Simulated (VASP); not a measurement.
Set up this calculation in VASP 6.6.1, as the native input.

| Quantity | Value |
| --- | --- |
| Task | single point |
| Functional | PBE |
| Potentials or basis | VASP PAW PBE potentials, release 64 (Ag, Hf_pv, C) |
| Cutoff | 520 eV |
| k mesh | 14 × 14 × 10 |
| Occupations | gaussian, width 0.1 eV |
| Spin | no spin polarisation |
| Dipole correction | no |
| Further INCAR settings | ALGO = Fast; EDIFF = 1e-06; NBANDS = 22 |

The structure of HfAgC2 lies in POSCAR:

```
HfAgC2
1.0
    3.2016443622      0.0000000000      0.0000000000
    0.0000000000      3.2016443622      0.0000000000
    0.0000000000      0.0000000000      4.5201404169
Ag Hf C
1 1 2
Direct
    0.5000000000      0.5000000000      0.5000000000
    0.0000000000      0.0000000000      0.0000000000
    0.0000000000      0.0000000000      0.5000000000
    0.5000000000      0.5000000000      0.0000000000
```

The cell comes from a database or a generator and needn't be the stable form of this composition.

The cell isn't the ideal one: Zr replaced by Ag, lengths x 0.964, strained and moved within the space group.

These files were run (other wordings do the same):

INCAR

```
ALGO = Fast
EDIFF = 1E-6
ENCUT = 520
GGA = PE
ISIF = 2
ISMEAR = 0
LASPH = T
LCHARG = T
LELF = T
LREAL = F
LVHAR = T
LWAVE = F
NBANDS = 22
NELM = 100
PREC = Accurate
SIGMA = 0.1
```

KPOINTS

```
k-points
0
Gamma
  14 14 10
```

Potentials or basis: VASP PAW PBE potentials, release 64 (Ag, Hf_pv, C).

Run with:

```console
$ cat potpaw_PBE.64/Ag/POTCAR potpaw_PBE.64/Hf_pv/POTCAR potpaw_PBE.64/C/POTCAR > POTCAR
$ mpirun -np 1 vasp_std > vasp.out
```

Results of the run:

```
Pressure               : 18.1 GPa
Band gap on the k mesh : none (metal or under the smearing width)
```

Caveat: so large a pressure means that the cell lies far from this level's equilibrium, or that cutoff or potentials fall short.

Run time: 110 s on 1 thread of Intel(R) Xeon(R) 6975P-C (Granite Rapids), with other jobs on the host, peak memory 0.34 GiB.
